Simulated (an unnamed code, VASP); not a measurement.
# Mg2Te3O8 (C2/c): VASP beside the unnamed code

Aim: how closely do two programs agree when they are given the same cell, functional and k mesh? The structure shown is the start of the unnamed-code relaxation below; VASP solves that cell, so the two are compared at the walk's first step.

Program: the unnamed code. Level of theory: plane waves, with VASP 6.6.1 beside it; PBE. Results are calculated unless marked as measured.

## 1. The starting structure

The structure is monoclinic, space group C2/c (No. 15). The conventional cell has a = 12.598 Å, b = 5.219 Å, c = 11.584 Å, α = 90.00°, β = 98.43°, γ = 90.00°. Mg has 6 O at 2.03 to 2.26 Å nearest. Nearest to Te lie 4 O at 1.87 to 2.10 Å. Te has 4 O at 1.88 to 2.32 Å nearest. Nearest to O lie 2 Te at 1.93 to 2.32 Å and 2 Mg at 2.16 to 2.26 Å. Nearest to O lie 2 Te at 1.96 to 2.10 Å and 1 Mg at 2.13 Å. O has 1 Te at 1.87 Å and 1 Mg at 2.03 Å nearest. Farther neighbours and most contacts between anions are not listed.

## 2. The unnamed code: relaxation, PBE

The unnamed code runs on its default PAW (the set named soft_2) files.

The two programs are compared at the cell with which this relaxation starts, whose forces are those of its first step.

input.yaml

```yaml
crystal:
  lattice:
    - [6.2991219, -2.6095744, 0.0]
    - [6.2991219, 2.6095744, 0.0]
    - [-1.6982204, 0.0, 11.4586834]
  atoms:
    - { symbol: Mg, position: [0.42440933, 0.03983922, 0.35250792] }
    - { symbol: Mg, position: [0.96016078, 0.57559067, 0.14749208] }
    - { symbol: Mg, position: [0.57559067, 0.96016078, 0.64749208] }
    - { symbol: Mg, position: [0.03983922, 0.42440933, 0.85250792] }
    - { symbol: Te, position: [0.83857884, 0.16142116, 0.25] }
    - { symbol: Te, position: [0.16142116, 0.83857884, 0.75] }
    - { symbol: Te, position: [0.0536654, 0.67443506, 0.44383736] }
    - { symbol: Te, position: [0.32556494, 0.9463346, 0.05616264] }
    - { symbol: Te, position: [0.9463346, 0.32556494, 0.55616264] }
    - { symbol: Te, position: [0.67443506, 0.0536654, 0.94383736] }
    - { symbol: O, position: [0.74634719, 0.72731446, 0.47327599] }
    - { symbol: O, position: [0.27268554, 0.25365281, 0.02672401] }
    - { symbol: O, position: [0.25365281, 0.27268554, 0.52672401] }
    - { symbol: O, position: [0.72731446, 0.74634719, 0.97327599] }
    - { symbol: O, position: [0.75305086, 0.01819585, 0.36388971] }
    - { symbol: O, position: [0.98180415, 0.24694914, 0.13611029] }
    - { symbol: O, position: [0.24694914, 0.98180415, 0.63611029] }
    - { symbol: O, position: [0.01819585, 0.75305086, 0.86388971] }
    - { symbol: O, position: [0.98453922, 0.85481608, 0.14691779] }
    - { symbol: O, position: [0.14518392, 0.01546078, 0.35308221] }
    - { symbol: O, position: [0.01546078, 0.14518392, 0.85308221] }
    - { symbol: O, position: [0.85481608, 0.98453922, 0.64691779] }
    - { symbol: O, position: [0.15605008, 0.44479393, 0.30751712] }
    - { symbol: O, position: [0.55520607, 0.84394992, 0.19248288] }
    - { symbol: O, position: [0.84394992, 0.55520607, 0.69248288] }
    - { symbol: O, position: [0.44479393, 0.15605008, 0.80751712] }
basis:
  ecutwfc: 420
  xc_grid: 2
hamiltonian:
  xc: pbe
kpoints:
  mp_grid: { grid: [6, 6, 3] }
scf:
  occupations: { method: fermi_dirac, width: 0.01 }
  max_iter: 150
output:
  forces: true
  stress: true
relax:
  f_tol: 0.01
  max_steps: 60
  cell: {}
checkpoint:
  write: "../pbe.run"
  compress: false
  write_wavefunctions: false
  write_every: 100000
```

Launch:

```bash
$ dft run input.yaml --threads 4 --pin off --max-ram 5652MiB --backend cpu --events-out ev --progress --plain --runs-dir out
```

Numbers of over 12 decimals in the logs are rounded to 6 here.

Output:

```text
Engine: dft, x86_64-unknown-linux-gnu
Pseudopotentials: kind: paw
Pseudopotential: Mg, paw, valence charge 10, recommended cutoff 420 eV (normal), Mg.paw
Pseudopotential: Te, paw, valence charge 16, recommended cutoff 420 eV (normal), Te.paw
Pseudopotential: O, paw, valence charge 6, recommended cutoff 420 eV (normal), O.paw
Functional definition: PBE
  parameter kappa = 0.804
  parameter beta = 0.066725
  exchange = pbe_x(kappa = kappa, mu = beta*pi^2/3)
  correlation = pbe_c(beta = beta)
Crystal: 26 atoms, lattice volume = 376.716 Å³
Basis set: ecut = 420 eV, 7379 PW (Γ), exchange–correlation on 96×96×160 points (8 copies of the dense FFT grid, shifted against one another)
Bands: 142, of which v1, the nominal top of the filled ones, is band 116 counted from 1 (115 counted from 0)
Symmetry: 4 space group operations
Space group: C2/c (ITA 15), of the structure as read, at distance tolerance 7.2e-5 Å
k-points: 34 of 108
Non-local potential: Mg, projectors of the file, l = 0: 3, l = 1: 2, l = 2: 1
Non-local potential: Te, projectors of the file, l = 0: 2, l = 1: 2, l = 2: 2, l = 3: 2
Non-local potential: O, projectors of the file, l = 0: 2, l = 1: 2, l = 2: 1
PAW form: soft (Blöchl's): semilocal exchange-correlation on the pseudo side does not see the compensation charge
PAW one-centre angular grid: Mg, 110 points (default); XC on 64 Gauss nodes
PAW one-centre angular grid: Te, 590 points (default); XC on 64 Gauss nodes
PAW one-centre angular grid: O, 110 points (default); XC on 64 Gauss nodes
Initial density: superposition of atomic densities (neutral atoms: chi_scale 0, normalization atom), corrected by the library's trained network
Initial wavefunctions: pseudopotential atomic-orbital guess
Functional: x = pbe(κ = 0.804, μ = 0.219515), c = pbe(β = 0.066725)
SCF iter   1: F=—  HF=-58655.583574 eV  |F-HF|=—  |Δ(HF+E_count)|=         —  Δρ=3.48e-3  dr2=4.58e-2  ethr=1.77e-3  ⟨swp⟩=6.0  Hψ=19421  notcnv=0  defer=224
preconditioner: auto → Resta (q_TF=auto, 2.517 Å⁻¹)  ε∞=3.8  [insulator: Δε(μ)=3.571 eV  Ē_g=13.431 eV  σ=0.010 eV  W_gap=1.00  n_scr=98 (ndim 8)  ℏωp=22.6 eV  f_vac=0.123  D(μ)=0.00/eV (n_scr^D=0)  ε∞_Penn≈3.8]
SCF iter   2: F=—  HF=-58655.576566 eV  |F-HF|=—  |Δ(HF+E_count)|=   7.01e-3  Δρ=1.84e-3  dr2=1.05e-2  ethr=1.98e-5  ⟨swp⟩=2.7  Hψ=9435  notcnv=0  defer=659
SCF iter   3: F=—  HF=-58655.576721 eV  |F-HF|=—  |Δ(HF+E_count)|=   1.56e-4  Δρ=8.74e-4  dr2=3.12e-3  ethr=4.52e-6  ⟨swp⟩=2.4  Hψ=6158  notcnv=0  defer=659
SCF iter   4: F=—  HF=-58655.576587 eV  |F-HF|=—  |Δ(HF+E_count)|=   1.35e-4  Δρ=2.07e-4  dr2=1.86e-4  ethr=1.34e-6  ⟨swp⟩=2.0  Hψ=6232  notcnv=0  defer=659
SCF iter   5: F=—  HF=-58655.576639 eV  |F-HF|=—  |Δ(HF+E_count)|=   5.26e-5  Δρ=8.90e-5  dr2=3.28e-5  ethr=8.00e-8  ⟨swp⟩=2.9  Hψ=7909  notcnv=0  defer=659
SCF iter   6: F=—  HF=-58655.576602 eV  |F-HF|=—  |Δ(HF+E_count)|=   3.74e-5  Δρ=4.97e-5  dr2=9.90e-6  ethr=1.42e-8  ⟨swp⟩=2.0  Hψ=6430  notcnv=0  defer=659
SCF iter   7: F=—  HF=-58655.576604 eV  |F-HF|=—  |Δ(HF+E_count)|=   1.94e-6  Δρ=2.38e-5  dr2=2.12e-6  ethr=4.27e-9  ⟨swp⟩=2.0  Hψ=6340  notcnv=0  defer=659
SCF iter   8: F=—  HF=-58655.576605 eV  |F-HF|=—  |Δ(HF+E_count)|=   9.60e-7  Δρ=6.98e-6  dr2=2.06e-7  ethr=9.13e-10  ⟨swp⟩=2.0  Hψ=6255  notcnv=0  defer=659
SCF iter   9: F=-58655.576605 eV  HF=-58655.576605 eV  |F-HF|=2.32e-8  |Δ(HF+E_count)|=   2.48e-7  Δρ=4.46e-6  dr2=6.54e-8  ethr=4.31e-11  ⟨swp⟩=4.9  Hψ=15355  notcnv=0
SCF 1 converged in 9 iterations: F = -58655.576605 eV  dr2 = 6.54e-8
  greatest PAW one-centre occupation: 1.000 electrons in one spin orbital (limit 2), on the Mg atom at site 3 (counted from 0), in its partial waves of l = 0
relax step   1: F+E_penalty+E_count = -58655.57660495 eV  Δ(F+E_penalty+E_count) = +0.000e0 eV  max|allowed force component| = 6.454e-1 eV/Å  Δτ_max = 0.0000 Å  P = +5.464 GPa  Ω = 376.716 Å³  (9 SCF iters, dr2 threshold 1.00e-7 eV, accepted)
[...]
relax step  10: F+E_penalty+E_count = -58655.88086247 eV  Δ(F+E_penalty+E_count) = -1.311e-3 eV  max|allowed force component| = 1.058e-2 eV/Å  Δτ_max = 0.0031 Å  P = +0.000 GPa  Ω = 398.565 Å³  energy of the carried Pulay correction = -8.781e-3 eV  (6 SCF iters, dr2 threshold 3.39e-8 eV, accepted)
[...]
relax step  11: F+E_penalty+E_count = -58655.88092497 eV  Δ(F+E_penalty+E_count) = -6.251e-5 eV  max|allowed force component| = 3.417e-3 eV/Å  Δτ_max = 0.0008 Å  P = -0.001 GPa  Ω = 398.553 Å³  energy of the carried Pulay correction = -8.742e-3 eV  (6 SCF iters, dr2 threshold 7.00e-9 eV, accepted)
[...]
relax step  12: F+E_penalty+E_count = -58655.88968667 eV  Δ(F+E_penalty+E_count) = -8.762e-3 eV  max|allowed force component| = 3.424e-3 eV/Å  Δτ_max = 0.0000 Å  P = +0.015 GPa  Ω = 398.553 Å³  stress off target by 1.76e-2 GPa  SCF on the basis re-selected at this cell (its energy is not comparable with the rows above)  (6 SCF iters)
basis re-selected at this cell: Δ(F+E_penalty+E_count) = -8.762e-3 eV, ΔP = +0.016 GPa vs the last step (what re-selecting the basis moved, of the pressure what is left beyond the Pulay correction that the steps carried, after the strain that the cell walked since its last selection, with what the two solves' SCF thresholds leave and, on support functions, any second-order correction that the steps lacked; it is no m [...]
SCF converged after 6 iterations
Free energy (F): -58655.889687 eV
Harris-Foulkes:  -58655.889687 eV  (|F-HF|=2.55e-10)
Internal energy: -58655.889687 eV  (E = F + TS)
E sigma→0 (E₀):  -58655.889687 eV
Fermi energy:    7.808082 eV
--- Per-component energies (eV) ---
  E_band       = -3267.630023
  E_kinetic    = 4203.942324
  E_local      = -22565.403104  (includes V_loc(G=0)·N_el)
  E_nonlocal   = -713.385802
  E_hartree    = 10530.927348
  E_xc         = -2045.988899
  E_vxc        = -2285.605793  (∫ρ·V_xc dr)
  E_paw        = -31677.656219  (= ΣΔE_a)
  E_vpaw       = -2969.070982  (= ΣTr[D̂ρ^β])
  E_aug_tail   = 0.038041  (compensation charges beyond the density's cutoff)
  E_ewald      = -16388.363376
  E_smearing   = -0.000000  (= −TS)
  E_closure    = -0.000000  (closes the sum)
  Σ components = -58655.889687   (vs F -58655.889687, Δ=0.00e0)
--- Forces (eV/Å), atoms counted from 1 ---
  atom   1  Mg    -0.00025853     0.00001999    -0.00074090
  atom   2  Mg     0.00025853     0.00001999     0.00074090
  atom   3  Mg     0.00025853    -0.00001999     0.00074090
  atom   4  Mg    -0.00025853    -0.00001999    -0.00074090
  atom   5  Te     0.00000000    -0.00342413     0.00000000
  atom   6  Te     0.00000000     0.00342413    -0.00000000
  atom   7  Te    -0.00075013     0.00124293     0.00103707
  atom   8  Te     0.00075013     0.00124293    -0.00103707
  atom   9  Te     0.00075013    -0.00124293    -0.00103707
  atom  10  Te    -0.00075013    -0.00124293     0.00103707
  atom  11  O     -0.00002459    -0.00115184    -0.00053982
  atom  12  O      0.00002459    -0.00115184     0.00053982
  atom  13  O      0.00002459     0.00115184     0.00053982
  atom  14  O     -0.00002459     0.00115184    -0.00053982
  atom  15  O     -0.00081226    -0.00060007     0.00052403
  atom  16  O      0.00081226    -0.00060007    -0.00052403
  atom  17  O      0.00081226     0.00060007    -0.00052403
  atom  18  O     -0.00081226     0.00060007     0.00052403
  atom  19  O      0.00142991     0.00212602    -0.00030223
  atom  20  O     -0.00142991     0.00212602     0.00030223
  atom  21  O     -0.00142991    -0.00212602     0.00030223
  atom  22  O      0.00142991    -0.00212602    -0.00030223
  atom  23  O     -0.00042374    -0.00062009    -0.00084051
  atom  24  O      0.00042374    -0.00062009     0.00084051
  atom  25  O      0.00042374     0.00062009     0.00084051
  atom  26  O     -0.00042374     0.00062009    -0.00084051
  max |Σ_I F_I| component: 4.34e-19 eV/Å
--- Stress (GPa, compression-positive) ---
        0.017572       0.000000       0.000085
        0.000000       0.016189      -0.000000
        0.000086      -0.000000       0.012380
  P = ⅓ Tr σ = 0.0154 GPa (0.154 kbar)
--- Relaxed structure (10 steps of the walk, 10 accepted, 2 SCFs on fresh bases) ---
  F+E_penalty+E_count = -58655.88968667 eV   max|allowed force component| = 3.424e-3 eV/Å   (the final SCF, on the basis selected at the relaxed cell)
  cell:  # Å, volume = 398.5525 Å³
    - [6.420423, -2.664807, -0.00991412]
    - [6.420423, 2.664807, -0.00991412]
    - [-1.748957, 0.0, 11.650026]
  atoms:
    - { symbol: Mg, position: [0.420787, 0.043972, 0.352087] }
    - { symbol: Mg, position: [0.956028, 0.579213, 0.147913] }
    - { symbol: Mg, position: [0.579213, 0.956028, 0.647913] }
    - { symbol: Mg, position: [0.043972, 0.420787, 0.852087] }
    - { symbol: Te, position: [0.846825, 0.153175, 0.25] }
    - { symbol: Te, position: [0.153175, 0.846825, 0.75] }
    - { symbol: Te, position: [0.045087, 0.678544, 0.442847] }
    - { symbol: Te, position: [0.321456, 0.954913, 0.057153] }
    - { symbol: Te, position: [0.954913, 0.321456, 0.557153] }
    - { symbol: Te, position: [0.678544, 0.045087, 0.942847] }
    - { symbol: O, position: [0.742025, 0.729802, 0.472712] }
    - { symbol: O, position: [0.270198, 0.257975, 0.027288] }
    - { symbol: O, position: [0.257975, 0.270198, 0.527288] }
    - { symbol: O, position: [0.729802, 0.742025, 0.972712] }
    - { symbol: O, position: [0.750145, 0.019944, 0.363481] }
    - { symbol: O, position: [0.980056, 0.249855, 0.136519] }
    - { symbol: O, position: [0.249855, 0.980056, 0.636519] }
    - { symbol: O, position: [0.019944, 0.750145, 0.863481] }
    - { symbol: O, position: [0.987825, 0.851464, 0.146247] }
    - { symbol: O, position: [0.148536, 0.012175, 0.353753] }
    - { symbol: O, position: [0.012175, 0.148536, 0.853753] }
    - { symbol: O, position: [0.851464, 0.987825, 0.646247] }
    - { symbol: O, position: [0.152228, 0.446844, 0.307574] }
    - { symbol: O, position: [0.553156, 0.847772, 0.192426] }
    - { symbol: O, position: [0.847772, 0.553156, 0.692426] }
    - { symbol: O, position: [0.446844, 0.152228, 0.807574] }
```

It took 5.2 min on 4 threads of Intel Xeon Platinum 8488C (Sapphire Rapids), shared host; peak memory 2.3 GiB.

The column dr2 measures how far the density is from self-consistency, as an energy; F and HF (Harris–Foulkes) agree once it is small.

[end of part 1 of 2]

[Lines on the potential files, build, host, timing and source positions are cut from VASP's logs without a mark.]

[Logs are printed without paths, hosts, clocks, repeated set-up lines and the standing remarks that a program may print on its own settings, such as how far it seeks lower states.]

[Hosts, paths, dates, database ids (printed as entryN), source tags and the programs' standing remarks are cut or masked in the printed files.]

[VASP runs that did not converge can be left out without a line of their own.]
